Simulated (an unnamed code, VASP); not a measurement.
# Cross-check of Bi (Bismuth) between VASP and the unnamed code, part 2 of 2

One calculation is typed for both programs; each brings its own data sets. How far apart do they land? Of the first pair: The structure shown is the end of the unnamed-code relaxation below.

VASP 6.6.1 and the unnamed code.

So far. Step 3 (VASP: single point, LDA, cell relaxed in part, pair 1): The run ends at a pressure of -0.24 GPa, with forces up to 0.021 eV/Å.

### 6. VASP: single point, LDA, start cell, pair 2

Level of this step: LDA; plane waves and PAW (Bi_d) (VASP).

The same cell, functional (in two slightly different forms), mesh and smearing now go to VASP, with its own data sets.

File INCAR:

```
SYSTEM = Bi
PREC = Accurate
ENCUT = 400
EDIFF = 1E-06
NELM = 120
ISMEAR = 1
SIGMA = 0.2
LREAL = .FALSE.
ALGO = Normal
GGA = CA
NBANDS = 21
LORBIT = 11
LWAVE = .FALSE.
LCHARG = .FALSE.
ISIF = 2
LASPH = .TRUE.
GGA_COMPAT = .FALSE.
KPAR = 2
```

File POSCAR:

```
Bi
1.0
    2.2303310000      1.2876820000      3.9869000000
   -2.2303310000      1.2876820000      3.9869000000
    0.0000000000     -2.5753650000      3.9869000000
Bi
2
Direct
    0.2358037878      0.2358037878      0.2358036963
    0.7641962580      0.7641962580      0.7641959613
```

File KPOINTS:

```
Automatic mesh
0
Gamma
12 12 12
0 0 0
```

The projector-augmented-wave data sets are Bi_d (LDA family, release 64).

The run is started by

```
$ mpirun -np 2 vasp_std
```

Numbers of over 12 decimals in the logs are rounded to 6 here.

Output:

```text
[... set-up lines as in an earlier step ...]
 entering main loop
       N       E                     dE             d eps       ncg     rms          rms(c)
DAV:   1     0.283305374051E+03    0.28331E+03   -0.14351E+04  7969   0.146E+03
DAV:   2     0.143328457973E+02   -0.26897E+03   -0.26323E+03  8133   0.406E+02
DAV:   3    -0.836206977551E+01   -0.22695E+02   -0.22445E+02  9411   0.139E+02
DAV:   4    -0.910656296829E+01   -0.74449E+00   -0.74419E+00  9635   0.283E+01
[...]
DAV:   8    -0.911395271605E+01    0.37985E-04   -0.13607E-03  9056   0.430E-01    0.201E-02
DAV:   9    -0.911396146680E+01   -0.87508E-05   -0.63845E-05 12154   0.600E-02    0.933E-03
DAV:  10    -0.911396084641E+01    0.62039E-06   -0.35549E-06  7747   0.174E-02
   1 F= -.91139608E+01 E0= -.91144058E+01  d E =0.133472E-02
```

Parts of OUTCAR (step 6):

```text
  Total       -0.1427886     -0.1427886     -0.6595838      0.0000000      0.0000001      0.0000000
  in kB       -3.3299629     -3.3299636    -15.3821104      0.0000000      0.0000013      0.0000000
  external PRESSURE =      -7.3473456 kB  Pullay stress =       0.0000000 kB

 POSITION                                       TOTAL-FORCE (eV/Angst)
 -----------------------------------------------------------------------------------
      0.00000     -0.00000      2.82038         0.000000      0.000000     -0.042120
      0.00000     -0.00000      9.14032         0.000000     -0.000000      0.042120
 -----------------------------------------------------------------------------------
    total drift:                               -0.000000     -0.000975      0.000979

  FREE ENERGIE OF THE ION-ELECTRON SYSTEM (eV)
  ---------------------------------------------------
  free  energy   TOTEN  =        -9.1139608464 eV

  energy  without entropy=       -9.1152955695  energy(sigma->0) =       -9.11440575

[... 1 part as in an earlier step ...]

[... 2 further parts left out ...]
[key lines of the parts left out:]
E-fermi :   6.3901
```

The run ends at a pressure of -0.73 GPa, with forces up to 0.042 eV/Å.

### 7. Differences

What differs besides the data sets and the points named for the pairs above, as far as they apply: the cutoff is 420 eV in the unnamed code and 400 eV in VASP. Total energies have different zeros and are not compared.

Forces (eV/Å; atoms numbered as in POSCAR):

| atom | unnamed code x, y, z | VASP x, y, z |
| --- | --- | --- |
| Bi1 | 0.000, 0.000, -0.062 | 0.000, 0.000, -0.042 |
| Bi2 | 0.000, 0.000, 0.062 | 0.000, 0.000, 0.042 |

The forces differ by 11 meV/Å r.m.s., which is 47.1 % of the r.m.s. force of 0.024 eV/Å (both taken over all components).

### 8. The unnamed code: relaxation, LDA

This run makes the geometry at which the two programs are then compared. The cell compared in this pair holds 68.38 Å³, against 68.70 Å³ for the pair before.

The structure compared here is the end of the unnamed-code relaxation.

This is the run of step 5 again, met here at its other cell.

### 9. VASP: single point, LDA, cell relaxed in part, pair 3

The same cell, functional (in two slightly different forms), mesh and smearing now go to VASP, with its own data sets.

Changes to INCAR since step 6:

```diff
@@ -2,3 +2,3 @@
 PREC = Accurate
-ENCUT = 400
+ENCUT = 500
 EDIFF = 1E-06
```

File POSCAR:

```
Bi
1.0
    2.2251650897      1.2846996636      3.9868996738
   -2.2251650897      1.2846996636      3.9868996738
    0.0000000000     -2.5693993271      3.9868996738
Bi
2
Direct
    0.2353420463      0.2353420458      0.2353420463
    0.7646579537      0.7646579542      0.7646579537
```

KPOINTS is that of step 6.

The run is started by

```
$ mpirun -np 2 vasp_std
```

Output:

```text
[... set-up lines as in an earlier step ...]
 entering main loop
       N       E                     dE             d eps       ncg     rms          rms(c)
DAV:   1     0.300529382602E+03    0.30053E+03   -0.16042E+04  7938   0.168E+03
DAV:   2     0.159279387311E+02   -0.28460E+03   -0.27862E+03  7983   0.436E+02
DAV:   3    -0.826697572984E+01   -0.24195E+02   -0.23874E+02  9492   0.145E+02
DAV:   4    -0.909935928903E+01   -0.83238E+00   -0.83175E+00  9419   0.297E+01
[...]
DAV:   8    -0.911441710189E+01    0.36129E-04   -0.14243E-03  9003   0.446E-01    0.192E-02
DAV:   9    -0.911442515836E+01   -0.80565E-05   -0.67616E-05 11930   0.625E-02    0.862E-03
DAV:  10    -0.911442460945E+01    0.54891E-06   -0.31081E-06  7855   0.137E-02
   1 F= -.91144246E+01 E0= -.91148448E+01  d E =0.126061E-02
```

From OUTCAR (step 9):

```text
  Total        0.0420693      0.0420693     -0.4860284      0.0000000     -0.0000000      0.0000000
  in kB        0.9856557      0.9856557    -11.3873284      0.0000000     -0.0000000      0.0000000
  external PRESSURE =      -3.1386723 kB  Pullay stress =       0.0000000 kB

 POSITION                                       TOTAL-FORCE (eV/Angst)
 -----------------------------------------------------------------------------------
      0.00000     -0.00000      2.81486         0.000000      0.000000      0.021326
     -0.00000      0.00000      9.14584         0.000000     -0.000000     -0.021326
 -----------------------------------------------------------------------------------
    total drift:                               -0.000000      0.000000     -0.000000

  FREE ENERGIE OF THE ION-ELECTRON SYSTEM (eV)
  ---------------------------------------------------
  free  energy   TOTEN  =        -9.1144246095 eV

  energy  without entropy=       -9.1156852191  energy(sigma->0) =       -9.11484481

[... 1 part as in an earlier step ...]

[... 2 further parts left out ...]
[key lines of the parts left out:]
E-fermi :   6.4499
```

The run ends at a pressure of -0.31 GPa, with forces up to 0.021 eV/Å.

### 10. Side by side

The two programs side by side:

| quantity | unnamed code | VASP | difference |
| --- | --- | --- | --- |
| pressure (GPa) | -0.40 | -0.31 | -0.09 |

The largest component of a force difference here is 22 meV/Å.

### 11. Results

| Quantity | Value |
| --- | --- |
| r.m.s. force difference (single point, LDA, cell relaxed in part, pair 1) | 12 meV/Å |
| r.m.s. force difference (single point, LDA, start cell, pair 2) | 11 meV/Å |
| r.m.s. force difference (single point, LDA, cell relaxed in part, pair 3) | 12 meV/Å |

The r.m.s. force difference is 12 meV/Å (single point, LDA, cell relaxed in part, pair 3), at about the 12 meV/Å picked in this series as the mark of a large difference. What causes the difference of the single point, LDA, cell relaxed in part, pair 1 pair stays open here. What causes the difference of the single point, LDA, cell relaxed in part, pair 3 pair stays open here. Such differences can come from data sets, numerical settings and the points named under the comparisons, not from the functional's error against experiment.

[Lines on the potential files, build, host, timing and source positions are cut from VASP's logs without a mark.]

[Logs are printed without paths, hosts, clocks, repeated set-up lines and the standing remarks that a program may print on its own settings, such as how far it seeks lower states.]

[Hosts, paths, dates, database ids (printed as entryN), source tags and the programs' standing remarks are cut or masked in the printed files.]

[VASP runs that did not converge can be left out without a line of their own.]
